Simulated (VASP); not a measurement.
# NdN: what each functional gives for the gap, part 2 of 3

How does the band gap of NdN depend on the functional? The starting structure is a measured crystal structure from the Crystallography Open Database. Cell and atoms stay as given. Meshes and data sets differ where the inputs say so.

VASP 6.6.1.

Results so far: LDA no gap; PBE no gap.

### 4. Bands with r2SCAN

Level of this step: r2SCAN, spin-polarised from a ferromagnetic start (one magnetic atom a cell); plane waves and PAW (Nd, N) (VASP).

r2SCAN adds the kinetic-energy density, costs more than a GGA and is run with LASPH.

Contents of INCAR:

```
SYSTEM = NdN
PREC = Accurate
ENCUT = 460
EDIFF = 1E-06
NELM = 100
ISMEAR = 0
SIGMA = 0.03
LREAL = .FALSE.
ALGO = Normal
METAGGA = R2SCAN
LASPH = .TRUE.
NBANDS = 22
ISPIN = 2
MAGMOM = 3 0
LMAXMIX = 6
LORBIT = 11
LWAVE = .FALSE.
LCHARG = .FALSE.
KPAR = 4
```

Contents of POSCAR:

```
NdN
1.0
    0.0000000000      2.5660000000      2.5660000000
    2.5660000000      0.0000000000      2.5660000000
    2.5660000000      2.5660000000      0.0000000000
Nd N
1 1
Direct
    0.5000000000      0.5000000000      0.5000000000
    0.0000000000      0.0000000000      0.0000000000
```

Contents of KPOINTS:

```
Automatic mesh
0
Gamma
8 8 8
0 0 0
```

Contents of KPOINTS_OPT:

```
Line mode
10
Line-mode
Reciprocal
  0.00000000   0.00000000   0.00000000 GAMMA
  0.50000000   0.00000000   0.50000000 X

  0.50000000   0.00000000   0.50000000 X
  0.50000000   0.25000000   0.75000000 W

  0.50000000   0.25000000   0.75000000 W
  0.37500000   0.37500000   0.75000000 K

  0.37500000   0.37500000   0.75000000 K
  0.00000000   0.00000000   0.00000000 GAMMA

  0.00000000   0.00000000   0.00000000 GAMMA
  0.50000000   0.50000000   0.50000000 L

  0.50000000   0.50000000   0.50000000 L
  0.62500000   0.25000000   0.62500000 U

  0.62500000   0.25000000   0.62500000 U
  0.50000000   0.25000000   0.75000000 W

  0.50000000   0.25000000   0.75000000 W
  0.50000000   0.50000000   0.50000000 L

  0.50000000   0.50000000   0.50000000 L
  0.37500000   0.37500000   0.75000000 K

  0.62500000   0.25000000   0.62500000 U
  0.50000000   0.00000000   0.50000000 X
```

PAW data sets: Nd and N (PBE family, release 64).

On the command line:

```sh
$ mpirun -np 4 vasp_std
```

Numbers of over 12 decimals in the logs are rounded to 6 here.

The log of the run:

```text
[banner, memory and clock lines left out]
running    4 mpi-ranks, on    1 nodes
[...]
[... a notice as in an earlier step ...]

 LDA part: xc-table for (None), standard interpolation
 POSCAR, INCAR and KPOINTS ok, starting setup
[...]
entering main loop
       N       E                     dE             d eps       ncg     rms          rms(c)
DAV:   1     0.657614833242E+02    0.65761E+02   -0.71329E+03  3570   0.205E+03
DAV:   2    -0.469271449891E+02   -0.11269E+03   -0.99609E+02  4082   0.306E+02
DAV:   3    -0.568179392977E+02   -0.98908E+01   -0.97185E+01  4260   0.108E+02
DAV:   4    -0.572368169529E+02   -0.41888E+00   -0.41396E+00  4082   0.113E+01
[...]
DAV:  45    -0.455594515412E+02   -0.40656E-05   -0.26043E-06  2680   0.422E-02    0.738E-02
DAV:  46    -0.455594544245E+02   -0.28834E-05   -0.40628E-06  3400   0.416E-02    0.518E-02
DAV:  47    -0.455594552614E+02   -0.83683E-06   -0.39248E-07  1438   0.177E-02
   1 F= -.45559455E+02 E0= -.45559406E+02  d E =-.993073E-04  mag=     3.0005
 Start KPOINTS_OPT (optional k-point list driver)
k-point batch [1-29\100]
       N       E                     dE             ncg
DAV:   1    -0.224666504859E+03   -0.17473E+05     3652
DAV:   2    -0.310702651331E+04   -0.28824E+04     4082
DAV:   3    -0.335746875315E+04   -0.25044E+03     4092
DAV:   4    -0.336864365565E+04   -0.11175E+02     4188
[...]
DAV:   9    -0.337179846352E+04   -0.42769E-04     2858
DAV:  10    -0.337179846623E+04   -0.27099E-05     2418
DAV:  11    -0.337179846651E+04   -0.27842E-06     1786
[...]
k-point batch [88-100\100]
       N       E                     dE             ncg
DAV:   1     0.101853877212E+05   -0.90672E+04     1634
DAV:   2     0.893151462236E+04   -0.12539E+04     1830
DAV:   3     0.882016015448E+04   -0.11135E+03     1896
DAV:   4     0.881563834461E+04   -0.45218E+01     1770
[...]
DAV:   8     0.881385942345E+04   -0.13102E-03     1220
DAV:   9     0.881385939149E+04   -0.31964E-04     1454
DAV:  10     0.881385939050E+04   -0.99061E-06     1056
```

It took 2.3 min on 4 MPI ranks of Intel Xeon 6975P-C (Granite Rapids), shared host; peak memory 0.84 GiB.

From OUTCAR (step 4):

```text
  Total       -0.5261995     -0.5261995     -0.5261995      0.0000000      0.0000000      0.0000000
  in kB      -24.9494561    -24.9494561    -24.9494561      0.0000000      0.0000000      0.0000000
  external PRESSURE =     -24.9494561 kB  Pullay stress =       0.0000000 kB

 POSITION                                       TOTAL-FORCE (eV/Angst)
 -----------------------------------------------------------------------------------
      2.56600      2.56600      2.56600         0.000000     -0.000000      0.000000
      0.00000      0.00000      0.00000         0.000000      0.000000     -0.000000
 -----------------------------------------------------------------------------------
    total drift:                                0.000000      0.000000      0.000000

  FREE ENERGIE OF THE ION-ELECTRON SYSTEM (eV)
  ---------------------------------------------------
  free  energy   TOTEN  =       -45.5594552614 eV

  energy  without entropy=      -45.5593559540  energy(sigma->0) =      -45.55940561

 magnetization (x)
# of ion       s       p       d       f       tot
--------------------------------------------------
    1       -0.023  -0.241   0.056   2.921   2.713
    2       -0.009  -0.103   0.000   0.000  -0.112
--------------------------------------------------
tot         -0.032  -0.344   0.056   2.921   2.601

[... 2 parts as in an earlier step ...]

[... 1 further part left out ...]
[key lines of the parts left out:]
E-fermi :   5.2560
```

r2SCAN gives no gap.

### 5. Bands with TB-mBJ

TB-mBJ is a local potential fitted to gaps: it costs far less than a hybrid but gives no energy. Its energies, forces and stress mean nothing.

Changes to INCAR since step 4:

```diff
@@ -4,3 +4,3 @@
 EDIFF = 1E-06
-NELM = 100
+NELM = 150
 ISMEAR = 0
@@ -9,3 +9,3 @@
 ALGO = Normal
-METAGGA = R2SCAN
+METAGGA = MBJ
 LASPH = .TRUE.
```

POSCAR is that of step 4.

KPOINTS is that of step 4.

KPOINTS_OPT is that of step 4.

On the command line:

```sh
$ mpirun -np 4 vasp_std
```

The log of the run:

```text
[... set-up lines as in an earlier step ...]
 entering main loop
       N       E                     dE             d eps       ncg     rms          rms(c)
DAV:   1     0.577286702765E+03    0.57729E+03   -0.69108E+03  3578   0.204E+03
DAV:   2     0.469908587259E+03   -0.10738E+03   -0.94996E+02  4032   0.292E+02
DAV:   3     0.460587913278E+03   -0.93207E+01   -0.91037E+01  4142   0.983E+01
DAV:   4     0.460220168236E+03   -0.36775E+00   -0.36485E+00  4158   0.108E+01
[...]
DAV:  59     0.482772605170E+03    0.23963E+01   -0.58936E+01  3658   0.913E+01    0.176E+01
DAV:  60     0.424409583554E+03   -0.58363E+02   -0.27229E+01  4146   0.613E+01    0.805E+00
DAV:  61     0.348331295820E+03   -0.76078E+02   -0.13474E+03  3814   0.390E+01    0.158E+01
 WARNING: Sub-Space-Matrix is not hermitian in DAV            9
  9.907077764152845E-005
 WARNING: Sub-Space-Matrix is not hermitian in DAV           10
  1.710294859915116E-004
 WARNING: Sub-Space-Matrix is not hermitian in DAV           13
 -1.420519703890215E-004
 WARNING: Sub-Space-Matrix is not hermitian in DAV           17
[...]
-2.710144051081602E-003
 WARNING: Sub-Space-Matrix is not hermitian in DAV           17
 -1.326871352391439E-002
 WARNING: Sub-Space-Matrix is not hermitian in DAV           18
  3.780301265308508E-003
 WARNING: Sub-Space-Matrix is not hermitian in DAV            7
 -5.491584683594079E-004
 WARNING: Sub-Space-Matrix is not hermitian in DAV            8
 -3.085928367610208E-003
 WARNING: Sub-Space-Matrix is not hermitian in DAV            9
 -1.238696948364965E-004
 WARNING: Sub-Space-Matrix is not hermitian in DAV           10
 -2.015822435364793E-003
 WARNING: Sub-Space-Matrix is not hermitian in DAV           11
 -1.968227818403366E-004
 WARNING: Sub-Space-Matrix is not hermitian in DAV           12
 -2.993445357473629E-003
 WARNING: Sub-Space-Matrix is not hermitian in DAV           13
 -1.597781503380485E-003
 WARNING: Sub-Space-Matrix is not hermitian in DAV           14
 -2.315223798557333E-003
 WARNING: Sub-Space-Matrix is not hermitian in DAV           15
  1.948608873327510E-004
 WARNING: Sub-Space-Matrix is not hermitian in DAV           16
  1.783841822602827E-004
 WARNING: Sub-Space-Matrix is not hermitian in DAV           17
 -7.533391934724027E-004
 WARNING: Sub-Space-Matrix is not hermitian in DAV           18
 -1.454685474282735E-003
Abort(1) on node <host> (rank 0 in comm 0): application called MPI_Abort(MPI_COMM_WORLD, 1) - process 0
```

It took 1.8 min on 4 MPI ranks.

VASP stopped with this message: “EDDAV: Call to ZHEGV failed”.

### 6. Bands with LDA+U (Nd f 6 eV)

The U is chosen by hand, not computed for this crystal, and pushes the named shell towards whole occupations.

Contents of INCAR:

```
SYSTEM = NdN
PREC = Accurate
ENCUT = 460
EDIFF = 1E-06
NELM = 100
ISMEAR = 0
SIGMA = 0.03
LREAL = .FALSE.
ALGO = Normal
GGA = CA
NBANDS = 22
ISPIN = 2
MAGMOM = 3 0
LDAU = .TRUE.
LDAUTYPE = 2
LDAUL = 3 -1
LDAUU = 6 0
LDAUJ = 0 0
LDAUPRINT = 1
LASPH = .TRUE.
LMAXMIX = 6
LORBIT = 11
LWAVE = .FALSE.
LCHARG = .FALSE.
KPAR = 4
```

POSCAR is that of step 5.

KPOINTS is that of step 5.

KPOINTS_OPT is that of step 5.

On the command line:

```sh
$ mpirun -np 4 vasp_std
```

The log of the run:

```text
[banner, memory and clock lines left out]
running    4 mpi-ranks, on    1 nodes
[...]
[... a notice as in an earlier step ...]

 LDA part: xc-table for (Slater(with rela. corr.)+CA(PZ))
 , standard interpolation
 POSCAR, INCAR and KPOINTS ok, starting setup
[...]
entering main loop
       N       E                     dE             d eps       ncg     rms          rms(c)
DAV:   1     0.101210181531E+03    0.10121E+03   -0.69505E+03  3626   0.197E+03
DAV:   2    -0.107579502978E+02   -0.11197E+03   -0.98756E+02  4132   0.309E+02
DAV:   3    -0.202750900853E+02   -0.95171E+01   -0.93650E+01  4200   0.105E+02
DAV:   4    -0.206366579306E+02   -0.36157E+00   -0.35818E+00  4064   0.103E+01
[...]
DAV:  23    -0.172662551301E+02   -0.16921E-04   -0.45467E-05  3966   0.161E-01    0.679E-02
DAV:  24    -0.172662705200E+02   -0.15390E-04   -0.32581E-06  3704   0.220E-02    0.525E-02
DAV:  25    -0.172662700151E+02    0.50489E-06   -0.78952E-06  3514   0.780E-02
   1 F= -.17266270E+02 E0= -.17266219E+02  d E =-.102946E-03  mag=     2.9769
 Start KPOINTS_OPT (optional k-point list driver)
k-point batch [1-29\100]
       N       E                     dE             ncg
DAV:   1    -0.307386366990E+03   -0.17556E+05     3724
DAV:   2    -0.317452994359E+04   -0.28671E+04     4112
DAV:   3    -0.343092661544E+04   -0.25640E+03     4194
DAV:   4    -0.344326833163E+04   -0.12342E+02     4028
[...]
DAV:   9    -0.344793177071E+04   -0.45686E-04     3082
DAV:  10    -0.344793177270E+04   -0.19889E-05     2286
DAV:  11    -0.344793177286E+04   -0.16085E-06     1882
[...]
k-point batch [88-100\100]
       N       E                     dE             ncg
DAV:   1     0.101536381143E+05   -0.90989E+04     1648
DAV:   2     0.890358351017E+04   -0.12501E+04     1860
DAV:   3     0.878810657097E+04   -0.11548E+03     1884
DAV:   4     0.878252059853E+04   -0.55860E+01     1766
[...]
DAV:   8     0.878015732792E+04   -0.13610E-03     1324
DAV:   9     0.878015730684E+04   -0.21079E-04     1436
DAV:  10     0.878015730593E+04   -0.90796E-06     1044
```

It took 26 s on 4 MPI ranks; peak memory 0.73 GiB.

From OUTCAR (step 6):

```text
  Total       -1.3749766     -1.3749766     -1.3749766      0.0000000     -0.0000000      0.0000000
  in kB      -65.1937454    -65.1937454    -65.1937454      0.0000000     -0.0000000      0.0000000
  external PRESSURE =     -65.1937454 kB  Pullay stress =       0.0000000 kB

 POSITION                                       TOTAL-FORCE (eV/Angst)
 -----------------------------------------------------------------------------------
      2.56600      2.56600      2.56600         0.000000      0.000000     -0.000000
      0.00000      0.00000      0.00000         0.000000     -0.000000      0.000000
 -----------------------------------------------------------------------------------
    total drift:                                0.000000      0.000000      0.000000

  FREE ENERGIE OF THE ION-ELECTRON SYSTEM (eV)
  ---------------------------------------------------
  free  energy   TOTEN  =       -17.2662700151 eV

  energy  without entropy=      -17.2661670689  energy(sigma->0) =      -17.26621854

 magnetization (x)
# of ion       s       p       d       f       tot
--------------------------------------------------
    1       -0.005  -0.104   0.059   2.905   2.855
    2       -0.005  -0.086   0.000   0.000  -0.091
--------------------------------------------------
tot         -0.011  -0.190   0.059   2.905   2.764

[... 2 parts as in an earlier step ...]

[... 1 further part left out ...]
[key lines of the parts left out:]
E-fermi :   5.0994
```

LDA+U (Nd f 6 eV) gives no gap.

### 7. Bands with r2SCAN+U (Nd f 3 eV)

Changes to INCAR since step 6:

```diff
@@ -9,3 +9,4 @@
 ALGO = Normal
-GGA = CA
+METAGGA = R2SCAN
+LASPH = .TRUE.
 NBANDS = 22
@@ -16,6 +17,5 @@
 LDAUL = 3 -1
-LDAUU = 6 0
+LDAUU = 3 0
 LDAUJ = 0 0
 LDAUPRINT = 1
-LASPH = .TRUE.
 LMAXMIX = 6
```

POSCAR is that of step 6.

KPOINTS is that of step 6.

KPOINTS_OPT is that of step 6.

On the command line:

```sh
$ mpirun -np 4 vasp_std
```

The log of the run:

```text
[... set-up lines as in an earlier step ...]
 entering main loop
       N       E                     dE             d eps       ncg     rms          rms(c)
DAV:   1     0.691701780800E+02    0.69170E+02   -0.71295E+03  3610   0.201E+03
DAV:   2    -0.453883320714E+02   -0.11456E+03   -0.10131E+03  4130   0.314E+02
DAV:   3    -0.551657192641E+02   -0.97774E+01   -0.96211E+01  4202   0.109E+02
DAV:   4    -0.556013711164E+02   -0.43565E+00   -0.42920E+00  4186   0.112E+01
[...]
DAV:  33    -0.451812442762E+02    0.65817E-05   -0.26131E-06  3216   0.251E-02    0.602E-02
DAV:  34    -0.451812462870E+02   -0.20109E-05   -0.58037E-07  1478   0.251E-02    0.291E-02
DAV:  35    -0.451812463011E+02   -0.14057E-07   -0.63034E-07  1498   0.209E-02
   1 F= -.45181246E+02 E0= -.45181236E+02  d E =-.215494E-04  mag=     2.9978
 Start KPOINTS_OPT (optional k-point list driver)
k-point batch [1-29\100]
       N       E                     dE             ncg
DAV:   1    -0.247911248762E+03   -0.17496E+05     3700
DAV:   2    -0.322982038788E+04   -0.29819E+04     4152
DAV:   3    -0.347259333731E+04   -0.24277E+03     4026
DAV:   4    -0.348532381274E+04   -0.12730E+02     4284
[...]
DAV:   9    -0.348954845335E+04   -0.62154E-04     2878
DAV:  10    -0.348954845712E+04   -0.37672E-05     2476
DAV:  11    -0.348954845741E+04   -0.29715E-06     1754
[...]
k-point batch [88-100\100]
       N       E                     dE             ncg
DAV:   1     0.101874313991E+05   -0.90651E+04     1644
DAV:   2     0.887958438615E+04   -0.13078E+04     1854
DAV:   3     0.876695260849E+04   -0.11263E+03     1856
DAV:   4     0.876136174225E+04   -0.55909E+01     1784
[...]
DAV:   8     0.875941384037E+04   -0.16593E-03     1276
DAV:   9     0.875941380851E+04   -0.31868E-04     1416
DAV:  10     0.875941380756E+04   -0.94733E-06     1106
```

Elapsed: 1.9 min, on 4 MPI ranks; peak memory 0.83 GiB; 7.7 min of CPU time.

OUTCAR, selected parts (step 7):

```text
  Total       -0.2367647     -0.2367647     -0.2367647      0.0000000     -0.0000000      0.0000000
  in kB      -11.2260681    -11.2260681    -11.2260681      0.0000000     -0.0000000      0.0000000
  external PRESSURE =     -11.2260681 kB  Pullay stress =       0.0000000 kB

  FREE ENERGIE OF THE ION-ELECTRON SYSTEM (eV)
  ---------------------------------------------------
  free  energy   TOTEN  =       -45.1812463011 eV

  energy  without entropy=      -45.1812247517  energy(sigma->0) =      -45.18123553

 magnetization (x)
# of ion       s       p       d       f       tot
--------------------------------------------------
    1       -0.023  -0.239   0.048   2.930   2.716
    2       -0.008  -0.083   0.000   0.000  -0.091
--------------------------------------------------
tot         -0.031  -0.322   0.048   2.930   2.625

[... 3 parts as in an earlier step ...]

[... 1 further part left out ...]
[key lines of the parts left out:]
E-fermi :   5.1377
```

r2SCAN+U (Nd f 3 eV) gives a direct gap of 0.077 eV.

### 8. Bands with HSE06

HSE06 mixes in a quarter of exact exchange at short range, at far higher cost; in semiconductors this cures much of the gap error, while metals seldom gain. This run uses a 5×5×5 mesh. Its starting orbitals come from a semilocal run on the same mesh, not shown.

Contents of INCAR:

```
SYSTEM = NdN
PREC = Accurate
ENCUT = 460
EDIFF = 1E-06
NELM = 100
ISMEAR = 0
SIGMA = 0.03
LREAL = .FALSE.
ALGO = Normal
LHFCALC = .TRUE.
AEXX = 0.25
GGA = PE
HFSCREEN = 0.2
LASPH = .TRUE.
NBANDS = 16
ISPIN = 2
MAGMOM = 3 0
LMAXMIX = 6
PRECFOCK = Fast
LORBIT = 11
LWAVE = .FALSE.
LCHARG = .FALSE.
KPAR = 4
```

POSCAR is that of step 7.

Contents of KPOINTS:

```
Automatic mesh
0
Gamma
5 5 5
0 0 0
```

KPOINTS_OPT is that of step 7.

On the command line:

```sh
$ mpirun -np 4 vasp_std
```

The log of the run:

```text
[banner, memory and clock lines left out]
running    4 mpi-ranks, on    1 nodes
[...]
LDA part: xc-table for (Slater+PW92), standard interpolation
 found WAVECAR, reading the header
 POSCAR, INCAR and KPOINTS ok, starting setup
[...]
reading WAVECAR
 the WAVECAR file was read successfully
 initial charge from wavefunction
 entering main loop
       N       E                     dE             d eps       ncg     rms          rms(c)
DAV:   1    -0.240053159022E+02   -0.24005E+02   -0.11456E+01  1040   0.537E+01    0.911E+00
DAV:   2    -0.263466612086E+02   -0.23413E+01   -0.24883E+00  1128   0.411E+01    0.560E+00
DAV:   3    -0.264687963948E+02   -0.12214E+00   -0.21592E-01  1072   0.542E+00    0.309E+00
DAV:   4    -0.264801580372E+02   -0.11362E-01   -0.33173E-02  1120   0.436E+00    0.159E+00
[...]
DAV:  12    -0.264935679382E+02   -0.28498E-05   -0.12536E-06   696   0.387E-02    0.294E-02
DAV:  13    -0.264935700234E+02   -0.20853E-05   -0.45087E-07   632   0.322E-02    0.175E-02
DAV:  14    -0.264935702360E+02   -0.21260E-06   -0.28289E-07   560   0.195E-02
   1 F= -.26493570E+02 E0= -.26493570E+02  d E =-.542051E-11  mag=     3.0000
 Start KPOINTS_OPT (optional k-point list driver)
k-point batch [1-10\100]
       N       E                     dE             ncg
DAV:   1     0.121054800280E+03   -0.34968E+04      752
DAV:   2    -0.114197851450E+04   -0.12630E+04      968
DAV:   3    -0.132610935983E+04   -0.18413E+03     1128
DAV:   4    -0.133781499537E+04   -0.11706E+02     1104
[...]
DAV:  10    -0.134005513510E+04   -0.53118E-04     1120
DAV:  11    -0.134005514209E+04   -0.69948E-05      968
DAV:  12    -0.134005514290E+04   -0.80943E-06      656
[...]
k-point batch [91-100\100]
       N       E                     dE             ncg
DAV:   1    -0.611324800601E+02   -0.71659E+04      784
DAV:   2    -0.119207224894E+04   -0.11309E+04     1016
DAV:   3    -0.135071090823E+04   -0.15864E+03     1120
DAV:   4    -0.136303688881E+04   -0.12326E+02     1008
[...]
DAV:  10    -0.136560924841E+04   -0.39874E-04      920
DAV:  11    -0.136560925363E+04   -0.52144E-05      824
DAV:  12    -0.136560925417E+04   -0.54375E-06      504
```

It took 17 min on 4 MPI ranks; peak memory 1.2 GiB; 68 min of CPU time.

From OUTCAR (step 8):

```text
 POSITION                                       TOTAL-FORCE (eV/Angst)
 -----------------------------------------------------------------------------------
      2.56600      2.56600      2.56600         0.000000      0.000000      0.000000
      0.00000      0.00000      0.00000         0.000000      0.000000      0.000000
 -----------------------------------------------------------------------------------
    total drift:                               -0.000000     -0.000002      0.000004

  FREE ENERGIE OF THE ION-ELECTRON SYSTEM (eV)
  ---------------------------------------------------
  free  energy   TOTEN  =       -26.4935702360 eV

  energy  without entropy=      -26.4935702360  energy(sigma->0) =      -26.49357024

 magnetization (x)
# of ion       s       p       d       f       tot
--------------------------------------------------
    1       -0.014  -0.097   0.039   2.917   2.845
    2       -0.006  -0.066   0.000   0.000  -0.073
--------------------------------------------------
tot         -0.020  -0.163   0.039   2.917   2.772

[... 1 part as in an earlier step ...]

[... 2 further parts left out ...]
[key lines of the parts left out:]
E-fermi :   4.6542
```

HSE06 gives a direct gap of 0.546 eV.

[end of part 2 of 3]

[Lines on the potential files, build, host, timing and source positions are cut from VASP's logs without a mark.]

[Logs are printed without paths, hosts, clocks, repeated set-up lines and the standing remarks that a program may print on its own settings, such as how far it seeks lower states.]

[Hosts, paths, dates, database ids (printed as entryN), source tags and the programs' standing remarks are cut or masked in the printed files.]
